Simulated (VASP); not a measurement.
CeSb, 2 atoms in the cell. It takes space group Fm-3m (No. 225, cubic). Conventional cell: a = 6.399 Å, b = 6.399 Å, c = 6.399 Å, α = 90.00°, β = 90.00°, γ = 90.00°. Ce (site symmetry m-3m) has 6 Sb at 3.20 Å as nearest neighbours. Around Sb (site symmetry m-3m) lie 6 Ce at 3.20 Å. 

```yaml
Program: VASP 6.6.1
Task: single point
Functional: PBE
Potentials_or_basis: VASP PAW PBE potentials, release 64 (Ce, Sb)
Cutoff: 520 eV
k_mesh: 7 × 7 × 7
Occupations: fermi-dirac, width 0.05 eV
Spin: collinear spin, ferromagnetic start
Starting_moments: "[1.0, 0.0] μB"
Further_INCAR_settings: ALGO = Normal; EDIFF = 1e-07; NBANDS = 20
```

Potentials or basis: VASP PAW PBE potentials, release 64 (Ce, Sb).

The run is started by

```bash
$ cat potpaw_PBE.64/Ce/POTCAR potpaw_PBE.64/Sb/POTCAR > POTCAR
$ mpirun -np 1 vasp_std > vasp.out
```

Hardware: 1 thread of Intel(R) Xeon(R) Platinum 8559C (Emerald Rapids) (shared host).

How long does it take, and how much memory?

It took 2 min on 1 thread of Intel(R) Xeon(R) Platinum 8559C (Emerald Rapids) (shared host), peak memory 0.27 GiB. Counts: scf iterations 28, k points 20.
